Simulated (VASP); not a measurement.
# YScO3 (Pnma) in VASP: single point with PBEsol

Aim: the single point of YScO3 with PBEsol.

Program: VASP 6.6.1. These are calculated values, not measurements. Logs are shortened: lines on timing, memory, paths and dates and some standing lists are left out, and cuts for length are marked.

**1. The cell of the first run**

The structure is orthorhombic, space group Pnma (No. 62). Conventional cell: a = 5.683 Å, b = 7.870 Å, c = 5.390 Å, α = 90.00°, β = 90.00°, γ = 90.00°. Within 2.9 Å of Y (site symmetry m) lie 8 O at 2.21 to 2.85 Å. Within 2.7 Å of Sc (site symmetry -1) lie 6 O at 2.07 to 2.11 Å. O (site symmetry m) has 2 Sc at 2.11 Å and 2 Y at 2.21 to 2.30 Å and 4 O at 2.87 to 2.90 Å within 2.9 Å. Within 2.7 Å of O (site symmetry 1) lie 2 Sc at 2.07 to 2.09 Å and 2 Y at 2.24 to 2.52 Å.

**2. Single point, PBEsol**

INCAR reads:

```
SYSTEM = YScO3
PREC     = Accurate       ! precision mode
ENCUT    = 520            ! plane-wave cutoff, eV
EDIFF    = 1E-7           ! SCF threshold, eV
ISMEAR   = -1             ! smearing method
SIGMA    = 0.01           ! smearing width, eV
LREAL    = Auto         
LASPH    = .TRUE.         ! aspherical terms in the spheres
NELM     = 60             ! most SCF steps
ALGO     = Normal         ! electronic algorithm
ISIF     = 2              ! what is computed and relaxed
LWAVE    = .FALSE.        ! write WAVECAR
LCHARG   = .FALSE.        ! write CHGCAR
GGA      = PS             ! functional
NBANDS   = 96             ! bands
```

KPOINTS reads:

```
regular mesh
0
G
  5 4 5
  0 0 0
```

POSCAR reads:

```
YScO3
1.0
    5.6834706614      0.0000000000      0.0000000000
    0.0000000000      7.8699540572      0.0000000000
    0.0000000000      0.0000000000      5.3903952023
Y Sc O
4 4 12
Direct
    0.9364607906      0.7500000000      0.9795307335
    0.5635392094      0.2500000000      0.4795307335
    0.4364607906      0.7500000000      0.5204692665
    0.0635392094      0.2500000000      0.0204692665
    0.0000000000      0.0000000000      0.5000000000
    0.5000000000      0.5000000000      0.0000000000
    0.5000000000      0.0000000000      0.0000000000
    0.0000000000      0.5000000000      0.5000000000
    0.9429747026      0.2500000000      0.6302559343
    0.8057188038      0.4316185304      0.1914405037
    0.8057188038      0.0683814696      0.1914405037
    0.6942811962      0.5683814696      0.6914405037
    0.6942811962      0.9316185304      0.6914405037
    0.5570252974      0.7500000000      0.1302559343
    0.4429747026      0.2500000000      0.8697440657
    0.3057188038      0.4316185304      0.3085594963
    0.3057188038      0.0683814696      0.3085594963
    0.1942811962      0.5683814696      0.8085594963
    0.1942811962      0.9316185304      0.8085594963
    0.0570252974      0.7500000000      0.3697440657
```

Potentials or basis: VASP PAW PBE potentials, release 64 (Y_sv, Sc_sv, O).

Started as:

```bash
cat potpaw_PBE.64/Y_sv/POTCAR potpaw_PBE.64/Sc_sv/POTCAR potpaw_PBE.64/O/POTCAR > POTCAR
mpirun -np 1 vasp_std > vasp.out
```

OUTCAR:

```text
SYSTEM = YScO3
   PREC = Accurate
   ENCUT = 520
   EDIFF = 1E-7
   ISMEAR = -1
   LREAL = Auto
   LASPH = .TRUE.
   NELM = 60
   ISIF = 2
   GGA = PS

 ion  position               nearest neighbor table
   1  0.936  0.750  0.980-  20 2.21  19 2.24  18 2.24  14 2.30  12 2.52  13 2.52  10 2.85  11 2.85
                             6 3.17   7 3.17   5 3.27   8 3.27   5 3.45   8 3.45   6 3.76   7 3.76
   2  0.564  0.250  0.480-  15 2.21  16 2.24  17 2.24   9 2.30  11 2.52  10 2.52  13 2.85  12 2.85
                             5 3.17   8 3.17   7 3.27   6 3.27   6 3.45   7 3.45   5 3.76   8 3.76
   3  0.436  0.750  0.520-  14 2.21  13 2.24  12 2.24  20 2.30  19 2.52  18 2.52  17 2.85  16 2.85
                             5 3.17   8 3.17   7 3.27   6 3.27   6 3.45   7 3.45   5 3.76   8 3.76
   4  0.064  0.250  0.020-   9 2.21  10 2.24  11 2.24  15 2.30  16 2.52  17 2.52  18 2.85  19 2.85
                             6 3.17   7 3.17   5 3.27   8 3.27   5 3.45   8 3.45   6 3.76   7 3.76
   5  0.000  0.000  0.500-  11 2.07  19 2.07  17 2.09  13 2.09   9 2.11  20 2.11   2 3.17   3 3.17
                             1 3.27   4 3.27   4 3.45   1 3.45   2 3.76   3 3.76
   6  0.500  0.500  0.000-  12 2.07  16 2.07  10 2.09  18 2.09  14 2.11  15 2.11   1 3.17   4 3.17
                             3 3.27   2 3.27   3 3.45   2 3.45   4 3.76   1 3.76
   7  0.500  0.000  0.000-  13 2.07  17 2.07  11 2.09  19 2.09  14 2.11  15 2.11   1 3.17   4 3.17
                             3 3.27   2 3.27   3 3.45   2 3.45   4 3.76   1 3.76
   8  0.000  0.500  0.500-  10 2.07  18 2.07  16 2.09  12 2.09   9 2.11  20 2.11   2 3.17   3 3.17
                             1 3.27   4 3.27   4 3.45   1 3.45   2 3.76   3 3.76
   9  0.943  0.250  0.630-   5 2.11   8 2.11   4 2.21   2 2.30
  10  0.806  0.432  0.191-   8 2.07   6 2.09   4 2.24   2 2.52   1 2.85
  11  0.806  0.068  0.191-   5 2.07   7 2.09   4 2.24   2 2.52   1 2.85
  12  0.694  0.568  0.691-   6 2.07   8 2.09   3 2.24   1 2.52   2 2.85
  13  0.694  0.932  0.691-   7 2.07   5 2.09   3 2.24   1 2.52   2 2.85
  14  0.557  0.750  0.130-   6 2.11   7 2.11   3 2.21   1 2.30
  15  0.443  0.250  0.870-   6 2.11   7 2.11   2 2.21   4 2.30
  16  0.306  0.432  0.309-   6 2.07   8 2.09   2 2.24   4 2.52   3 2.85
  17  0.306  0.068  0.309-   7 2.07   5 2.09   2 2.24   4 2.52   3 2.85
  18  0.194  0.568  0.809-   8 2.07   6 2.09   1 2.24   3 2.52   4 2.85
  19  0.194  0.932  0.809-   5 2.07   7 2.09   1 2.24   3 2.52   4 2.85
  20  0.057  0.750  0.370-   5 2.11   8 2.11   1 2.21   3 2.30

  LATTYP: Found a simple orthorhombic cell.
 ALAT       =     5.3903952023
 B/A-ratio  =     1.0543699391
 C/A-ratio  =     1.4599957446

  Lattice vectors:

 A1 = (   0.0000000000,   0.0000000000,   5.3903952023)
 A2 = (   5.6834706614,   0.0000000000,   0.0000000000)
 A3 = (   0.0000000000,   7.8699540572,   0.0000000000)

Analysis of symmetry for initial positions (statically):
=====================================================================
 Subroutine PRICEL returns:
 Original cell was already a primitive cell.

 Routine SETGRP: Setting up the symmetry group for a
 simple orthorhombic supercell.

 Subroutine GETGRP returns: Found  8 space group operations
 (whereof  2 operations were pure point group operations)
 out of a pool of  8 trial point group operations.

The static configuration has the point symmetry S_2 .
 The point group associated with its full space group is D_2h.

Analysis of symmetry for dynamics (positions and initial velocities):
=====================================================================
 Subroutine PRICEL returns:
 Original cell was already a primitive cell.

 Routine SETGRP: Setting up the symmetry group for a
 simple orthorhombic supercell.

 Subroutine GETGRP returns: Found  8 space group operations
 (whereof  2 operations were pure point group operations)
 out of a pool of  8 trial point group operations.

The dynamic configuration has the point symmetry S_2 .
 The point group associated with its full space group is D_2h.

 Subroutine INISYM returns: Found  8 space group operations
 (whereof  2 operations are pure point group operations),
 and found     1 'primitive' translations

----------------------------------------------------------------------------------------

                                     Primitive cell

  volume of cell :     241.1051

  direct lattice vectors                    reciprocal lattice vectors
     5.683470661  0.000000000  0.000000000     0.175948828  0.000000000  0.000000000
[... 58 lines left out ...]

 Generating k-lattice:

  Cartesian coordinates                     Fractional coordinates (reciprocal lattice)
     0.035189766  0.000000000  0.000000000     0.200000000  0.000000000  0.000000000
     0.000000000  0.031766386  0.000000000     0.000000000  0.250000000  0.000000000
     0.000000000  0.000000000  0.037103031     0.000000000  0.000000000  0.200000000

  Length of vectors
     0.035189766  0.031766386  0.037103031

  Shift w.r.t. Gamma in fractional coordinates (k-lattice)
     0.000000000  0.000000000  0.000000000

 Subroutine IBZKPT returns following result:
 ===========================================

 Found     27 irreducible k-points:

 Following reciprocal coordinates:
            Coordinates               Weight
  0.000000  0.000000  0.000000      1.000000
  0.200000  0.000000  0.000000      2.000000
  0.400000  0.000000  0.000000      2.000000
  0.000000  0.250000  0.000000      2.000000
  0.200000  0.250000  0.000000      4.000000
  0.400000  0.250000  0.000000      4.000000
[... 16 lines left out ...]
  0.200000  0.250000  0.400000      8.000000
  0.400000  0.250000  0.400000      8.000000
 [... further k-points ...]
   k-points           NKPTS =     27   k-points in BZ     NKDIM =     27   number of bands    NBANDS=     96
   number of dos      NEDOS =    301   number of ions     NIONS =     20
   total plane-waves  NPLWV = 100800
   dimension x,y,z NGX =    42 NGY =   60 NGZ =   40
   dimension x,y,z NGXF=    84 NGYF=  120 NGZF=   80
   ions per type =               4   4  12
   NGX,Y,Z   is equivalent  to a cutoff of  12.29, 12.67, 12.34 a.u.
   NGXF,Y,Z  is equivalent  to a cutoff of  24.57, 25.35, 24.67 a.u.
 SYSTEM =  YScO3
   PREC   = accura    normal or accurate (medium, high low for compatibility)
   ISTART =      0    job   : 0-new  1-cont  2-samecut
   ICHARG =      2    charge: 1-file 2-atom 10-const
   ISPIN  =      1    spin polarized calculation?
   LNONCOLLINEAR =      F non collinear calculations
   LSORBIT =      F    spin-orbit coupling
   LASPH  =      T    aspherical Exc in radial PAW
   ENCUT  =  520.0 eV  38.22 Ry    6.18 a.u.  10.57 14.63 10.02*2*pi/ulx,y,z
   NELM   =     60;   NELMIN=  2; NELMDL= -5     # of ELM steps
   EDIFF  = 0.1E-06   stopping-criterion for ELM
   LREAL  =      T    real-space projection
   EDIFFG = 0.1E-05   stopping-criterion for IOM
   NSW    =      0    number of steps for IOM
   IBRION =     -1    ionic relax: 0-MD 1-quasi-New 2-CG
   NFREE  =      0    steps in history (QN), initial steepest desc. (CG)
   ISIF   =      2    stress and relaxation
   ISYM   =      2    0-nonsym 1-usesym 2-fastsym
   POTIM  = 0.5000    time-step for ionic-motion
   TEBEG  =    0.0;   TEEND  =   0.0 temperature during run
   PSTRESS=    0.0 pullay stress
   NELECT =     160.0000    total number of electrons
   NUPDOWN=      -1.0000    fix difference up-down
   EMIN   =  10.00;   EMAX   =-10.00  energy-range for DOS
   EFERMI =   0.00;   METHOD = LEGACY
   ISMEAR =    -1;   SIGMA  =   0.01  broadening in eV -4-tet -1-fermi 0-gaus
   EFERMI_NEDOS =   21; number of points for ismear=-14 and -15
   IALGO  =     38    algorithm
   IMIX   =      4    mixing-type and parameters
     AMIX     =   0.40;   BMIX     =  1.00
     AMIX_MAG =   1.60;   BMIX_MAG =  1.00
  volume/ion in A,a.u.               =      12.06        81.35
  Fermi-wavevector in a.u.,A,eV,Ry     =   1.427949  2.698432 27.742799  2.039038
  Thomas-Fermi vector in A             =   2.548063
   LORBIT       =      0    0 simple, 1 ext, 2 COOP (PROOUT), +10 PAW based schemes
   GGA     = PS    functional components
   LHFCALC =     F    Hartree Fock is set to
   AEXX    =    0.0000 exact exchange contribution
   IVDW    =     0    specifies the selected vdW correction
   LEPSILON=     F    determine dielectric tensor
   LRPA    =     F    only Hartree local field effects (RPA)
 non-spin polarized calculation
  energy-cutoff  :      520.00
  volume of cell :      241.11
 maximum number of plane-waves:      6514
 NGX is ok and might be reduce to    42
   NGX = 21   NGY = 29   NGZ = 21

 number of electron     160.0000037 magnetization

 Free energy of the ion-electron system (eV)
  ---------------------------------------------------
  ext. energy  EPLUGINS =         0.00000000
  ---------------------------------------------------
  free energy    TOTEN  =      -188.72114051 eV

  energy without entropy =     -188.72114051  energy(sigma->0) =     -188.72114051

 E-fermi :   3.0433     XC(G=0): -11.5234

 val. band max:        2.7250244312   @ k =   0.0000   0.0000   0.0000
 cond. band min:       7.2142445565   @ k =   0.0000   0.0000   0.0000
 fundamental gap:      4.4892201254
 Fermi energy:         3.0432542893

 k-point     1 :       0.0000    0.0000    0.0000
  band No.  band energies     occupation
      1     -43.7808      2.00000
      2     -43.7767      2.00000
      3     -43.7720      2.00000
      4     -43.7683      2.00000
      5     -37.0425      2.00000
      6     -37.0366      2.00000
[... 2269 lines left out ...]
     91       8.5962      0.00000
     92       8.6710      0.00000

 [... further k-points ...]

 [bands above 92 left out]

------------------------ aborting loop because EDIFF is reached ----------------------------------------

  FORCE on cell =-STRESS in cart. coord.  units (eV):
  Direction    XX          YY          ZZ          XY          YZ          ZX
  --------------------------------------------------------------------------------------
  -------------------------------------------------------------------------------------
  Total        0.8420185      0.7072234      0.8712108      0.0000000      0.0000000      0.0000000
  in kB        5.5953308      4.6995989      5.7893183      0.0000000      0.0000000      0.0000000
  external PRESSURE =       5.3614160 kB  Pullay stress =       0.0000000 kB

 VOLUME and BASIS-vectors are now :
 -----------------------------------------------------------------------------
  energy-cutoff  :      520.00
  volume of cell :      241.11
      direct lattice vectors                 reciprocal lattice vectors
     5.683470661  0.000000000  0.000000000     0.175948828  0.000000000  0.000000000
     0.000000000  7.869954057  0.000000000     0.000000000  0.127065545  0.000000000
     0.000000000  0.000000000  5.390395202     0.000000000  0.000000000  0.185515155

 POSITION                                       TOTAL-FORCE (eV/Angst)
 -----------------------------------------------------------------------------------
      5.32235      5.90247      5.28006        -0.000641      0.000000      0.001251
      3.20286      1.96749      2.58486         0.000641      0.000000      0.001251
      2.48061      5.90247      2.80554        -0.000641     -0.000000     -0.001251
      0.36112      1.96749      0.11034         0.000641      0.000000     -0.001251
      0.00000      0.00000      2.69520        -0.000000      0.000000     -0.000000
      2.84174      3.93498      0.00000        -0.000000      0.000000     -0.000000
[... 12 lines left out ...]
      1.10419      7.33180      4.35846        -0.005161     -0.027916      0.027005
      0.32410      5.90247      1.99307         0.020659      0.000000     -0.037138
 -----------------------------------------------------------------------------------
    total drift:                                0.000000      0.000000     -0.000000

  FREE ENERGIE OF THE ION-ELECTRON SYSTEM (eV)
  ---------------------------------------------------
  free  energy   TOTEN  =      -188.7211405143 eV

  energy  without entropy=     -188.7211405143  energy(sigma->0) =     -188.72114051
```

Run time: 33 min. Hardware: 1 thread of Intel Xeon Platinum 8259CL at 2.50GHz (Skylake/Cascade Lake), shared host; peak memory 0.55 GiB.

Results:

- Free energy: -188.7211 eV
- Pressure: 0.5 GPa
- Largest force: 0.042 eV/Å
- Band gap on the k mesh: 4.49 eV

Forces in eV/Å, atoms in the order of the input:
```
Y   -0.001  0.000  0.001
Y    0.001  0.000  0.001
Y   -0.001  0.000 -0.001
Y    0.001  0.000 -0.001
Sc   0.000  0.000  0.000
Sc   0.000  0.000  0.000
Sc   0.000  0.000  0.000
Sc   0.000  0.000  0.000
O   -0.021  0.000  0.037
O    0.005 -0.028 -0.027
O    0.005  0.028 -0.027
O   -0.005  0.028 -0.027
O   -0.005 -0.028 -0.027
O    0.021  0.000  0.037
O   -0.021  0.000 -0.037
O    0.005 -0.028  0.027
O    0.005  0.028  0.027
O   -0.005  0.028  0.027
O   -0.005 -0.028  0.027
O    0.021  0.000 -0.037
```

Stress tensor (GPa, compression positive):
```
0.56 0.00 0.00
0.00 0.47 0.00
0.00 0.00 0.58
```

Levels at points of the mesh, in eV from the valence-band top:
```csv
k point,band 78,band 79,band 80,band 81,band 82,band 83
"(0.00, 0.00, 0.00)",-0.21,-0.13,0.00,4.49,4.58,4.61
"(0.00, 0.50, 0.00)",-0.29,-0.28,-0.28,4.73,4.73,4.81
```

Caveat: the PAW data sets were made with another functional, which shifts forces and pressure a little. A k mesh can miss the band edges.
